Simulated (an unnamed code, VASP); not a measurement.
# SnTe in two plane-wave programs, part 2 of 2

One calculation is typed for both programs; each brings its own data sets. How far apart do they land? Of the first pair: The cell is taken from a series of runs on this material, whose earlier steps may have relaxed, scaled, displaced or heated it; both programs get it as it stands.

VASP 6.6.1 and the unnamed code.

So far: The starting structure; VASP: zone-centre phonons, PBEsol; the unnamed code: zone-centre phonons, PBEsol; Side by side.

### 5. The unnamed code: relaxation of cell and atoms, PBEsol

Level of this step: the unnamed code beside VASP: Kohn-Sham DFT, plane waves, PBEsol (unnamed code).

The relaxed volume is the usual yardstick between codes: in a stiff, nearly cubic crystal its relative difference is about their pressure difference at one cell divided by the bulk modulus. This pair takes another cell of the material, with 4 atoms against 2 for the pair before.

The two relaxations start from unlike cells of this crystal, so only their ends are compared.

The input, input.yaml:

```yaml
crystal:
  lattice:
    - [0.0, -3.5416960247, -3.5416960247]
    - [0.0, 3.5416960247, -3.5416960247]
    - [7.0833920494, 0.0, 0.0]
  atoms:
    - { symbol: Sn, position: [0.5170271133, 0.5170271133, 0.5] }
    - { symbol: Sn, position: [-0.0170271133, -0.0170271133, 0.0] }
    - { symbol: Te, position: [0.0451760961, 0.4548239039, 0.25] }
    - { symbol: Te, position: [0.4548239039, 0.0451760961, 0.75] }
kpoints:
  mp_grid: { grid: [8, 8, 6] }
hamiltonian:
  xc: pbesol
  pseudopotentials: { kind: paw, paw: { folder: soft_1 }, xc_functional: pbe }
scf:
  occupations: { method: methfessel_paxton, width: 0.2 }
output:
  forces: true
  stress: true
  eigenvalues: true
relax:
  adjacent_minimum: "off"
  f_tol: 0.002
  max_steps: 120
  cell: { stress_tol: 0.03 }
```

Command:

```
$ dft run input.yaml --threads 4 --pin off --max-ram 10240MiB --backend cpu --events-out ev --progress --plain --runs-dir out
```

Numbers of over 12 decimals in the logs are rounded to 6 here.

What it wrote:

```text
[...]
Crystal: 4 atoms, lattice volume = 177.703 Å³
Basis set: ecut = 420 eV, 3531 PW (Γ), exchange–correlation on 72×72×96 points (8 copies of the dense FFT grid, shifted against one another)
Bands: 36, of which v1, the nominal top of the filled ones, is band 30 counted from 1 (29 counted from 0)
Symmetry: 4 space group operations
[...]
k-points: 84 of 384 (time reversal used)
[...]
cell:  # Å, volume = 126.3767 Å³
    - [0.0, -3.749215, -2.165710]
    - [0.0, 3.749215, -2.165710]
    - [7.782088, 0.0, 0.0]
  atoms:
    - { symbol: Sn, position: [0.749900, 0.749900, 0.5] }
    - { symbol: Sn, position: [-0.249900, -0.249900, 0] }
    - { symbol: Te, position: [0.083406, 0.416594, 0.25] }
    - { symbol: Te, position: [0.416594, 0.083406, 0.75] }
[key lines of the parts left out:]
SCF converged after 5 iterations
Free energy (F): -25703.784195 eV
Fermi energy:    9.365568 eV
P = ⅓ Tr σ = -0.0117 GPa (-0.117 kbar)
```

It took 93 s on 4 threads of Intel Xeon 6975P-C (Granite Rapids), shared host; peak memory 0.78 GiB.

### 6. VASP: relaxation of cell and atoms, PBEsol

Its own start cell and the same functional, mesh and smearing now go to VASP, with its own data sets.

The input, INCAR:

```
SYSTEM = SnTe
PREC = Accurate
ENCUT = 500
EDIFF = 1E-07
NELM = 120
ISMEAR = 1
SIGMA = 0.2
LREAL = .FALSE.
ALGO = Normal
GGA = PS
NBANDS = 26
LORBIT = 11
LWAVE = .FALSE.
LCHARG = .FALSE.
ISIF = 3
IBRION = 2
NSW = 80
EDIFFG = -0.005
LASPH = .TRUE.
GGA_COMPAT = .FALSE.
NELMIN = 4
KPAR = 2
```

The input, POSCAR:

```
SnTe
1.0
    0.0000000000     -3.7451625042     -2.1663492028
    0.0000000000      3.7451625042     -2.1663492028
    7.7872319002      0.0000000000      0.0000000000
Sn Te
2 2
Direct
    0.7499134301      0.7499134301      0.5000000000
    0.7500865699      0.7500865699      0.0000000000
    0.0838030568      0.4161969432      0.2500000000
    0.4161969432      0.0838030568      0.7500000000
```

The input, KPOINTS:

```
Automatic mesh
0
Gamma
8 8 6
0 0 0
```

The projector-augmented-wave data sets are Sn_d and Te (PBE family, release 64).

Command:

```
$ mpirun -np 2 vasp_std
```

What it wrote:

```text
[banner, memory and clock lines left out]
running    2 mpi-ranks, on    1 nodes
[...]
[... a notice as in an earlier step ...]

 LDA part: xc-table for (Slater+PW92), standard interpolation
 POSCAR, INCAR and KPOINTS ok, starting setup
[...]
entering main loop
       N       E                     dE             d eps       ncg     rms          rms(c)
DAV:   1     0.329137816585E+03    0.32914E+03   -0.18539E+04  4382   0.179E+03
DAV:   2     0.255268505688E+02   -0.30361E+03   -0.29845E+03  4458   0.444E+02
DAV:   3    -0.147872071471E+02   -0.40314E+02   -0.39462E+02  5486   0.149E+02
DAV:   4    -0.165116580481E+02   -0.17245E+01   -0.17173E+01  4988   0.320E+01
[...]
DAV:  13    -0.164474118592E+02   -0.33545E-06   -0.17323E-06  4664   0.819E-03    0.215E-03
DAV:  14    -0.164474119779E+02   -0.11873E-06   -0.15523E-07  2878   0.263E-03    0.187E-03
DAV:  15    -0.164474119332E+02    0.44707E-07   -0.29550E-08  2432   0.117E-03
   1 F= -.16447412E+02 E0= -.16447699E+02  d E =-.164474E+02
[...]
N       E                     dE             d eps       ncg     rms          rms(c)
DAV:   1    -0.164474420802E+02   -0.30102E-04   -0.72379E-04  5290   0.294E-01    0.298E-02
DAV:   2    -0.164474223223E+02    0.19758E-04   -0.47509E-05  5302   0.914E-02    0.140E-02
DAV:   3    -0.164474165561E+02    0.57662E-05   -0.14566E-05  5608   0.463E-02    0.367E-03
DAV:   4    -0.164474166743E+02   -0.11822E-06   -0.14556E-06  5562   0.957E-03    0.282E-03
DAV:   5    -0.164474168059E+02   -0.13159E-06   -0.57200E-08  2332   0.321E-03    0.966E-04
DAV:   6    -0.164474168984E+02   -0.92538E-07   -0.62089E-08  2270   0.274E-03
   2 F= -.16447417E+02 E0= -.16447702E+02  d E =-.496522E-05
 trial-energy change:   -0.000005  1 .order   -0.000005   -0.000007   -0.000003
 step:   2.0185(harm=  2.0185)  dis= 0.00049  next Energy=   -16.447419 (dE=-0.665E-05)
 reached required accuracy - stopping structural energy minimisation
```

Parts of OUTCAR (step 6):

```text
  Total       -0.0016010      0.0104726     -0.0011859      0.0000000      0.0000000      0.0000000
  in kB       -0.0203053      0.1328198     -0.0150406      0.0000000      0.0000000      0.0000000
  external PRESSURE =       0.0324913 kB  Pullay stress =       0.0000000 kB

 POSITION                                       TOTAL-FORCE (eV/Angst)
 -----------------------------------------------------------------------------------
      3.89292      0.00000     -3.24878        -0.000000      0.000000     -0.000437
      7.78584      0.00000     -3.24947        -0.000000      0.000000      0.000437
      1.94646      1.24517     -1.08304        -0.000000      0.004873      0.000000
      5.83938     -1.24517     -1.08304         0.000000     -0.004873      0.000000
 -----------------------------------------------------------------------------------
    total drift:                                0.000000     -0.000000     -0.000000

  FREE ENERGIE OF THE ION-ELECTRON SYSTEM (eV)
  ---------------------------------------------------
  free  energy   TOTEN  =       -16.4474168984 eV

  energy  without entropy=      -16.4482736773  energy(sigma->0) =      -16.44770249

 reached required accuracy - stopping structural energy minimisation

[... 3 further parts left out ...]
[key lines of the parts left out:]
E-fermi :   6.6476
```

The run keeps the 4 symmetry operations of its start, so it cannot find a distortion of lower symmetry.

### 7. Side by side

What differs besides the data sets and the points named for the pairs above, as far as they apply: the data sets hold 60 valence electrons in the unnamed code (on its PAW soft_1 files) and 40 in VASP; the unnamed code adds a Pulay correction to the stress that steers its cell, VASP none. Total energies have different zeros and are not compared.

Compared:

```tsv
quantity	unnamed code	VASP	difference
volume (Å³)	126.38	126.33	+0.04 %
edge a after relaxation, in the typed setting (Å)	4.330	4.327	+0.07 %
edge c after relaxation, in the typed setting (Å)	7.782	7.786	-0.05 %
```

### 8. Summary of results

```json
{
 "r.m.s. difference of the optical zone-centre modes, each program's sorted by frequency (zone-centre phonons, PBEsol)": "0.31 cm⁻¹",
 "difference in edge a after relaxation, in the typed setting (relaxation of cell and atoms, PBEsol)": "0.074 %"
}
```

What this shows: The difference in edge a after relaxation, in the typed setting is 0.074 % (relaxation of cell and atoms, PBEsol), within the 1.2 % picked in this series as the mark of a large difference, as far as the stopping tolerances let one tell. The data sets hold unlike numbers of valence electrons (30 in the unnamed code and 20 in VASP and 60 in the unnamed code and 40 in VASP), so part of the differences may come from the potentials. How closely two codes agree says nothing of how well the functional describes the real material.

[Lines on the potential files, build, host, timing and source positions are cut from VASP's logs without a mark.]

[Logs are printed without paths, hosts, clocks, repeated set-up lines and the standing remarks that a program may print on its own settings, such as how far it seeks lower states.]

[Hosts, paths, dates, database ids (printed as entryN), source tags and the programs' standing remarks are cut or masked in the printed files.]

[VASP runs that did not converge can be left out without a line of their own.]
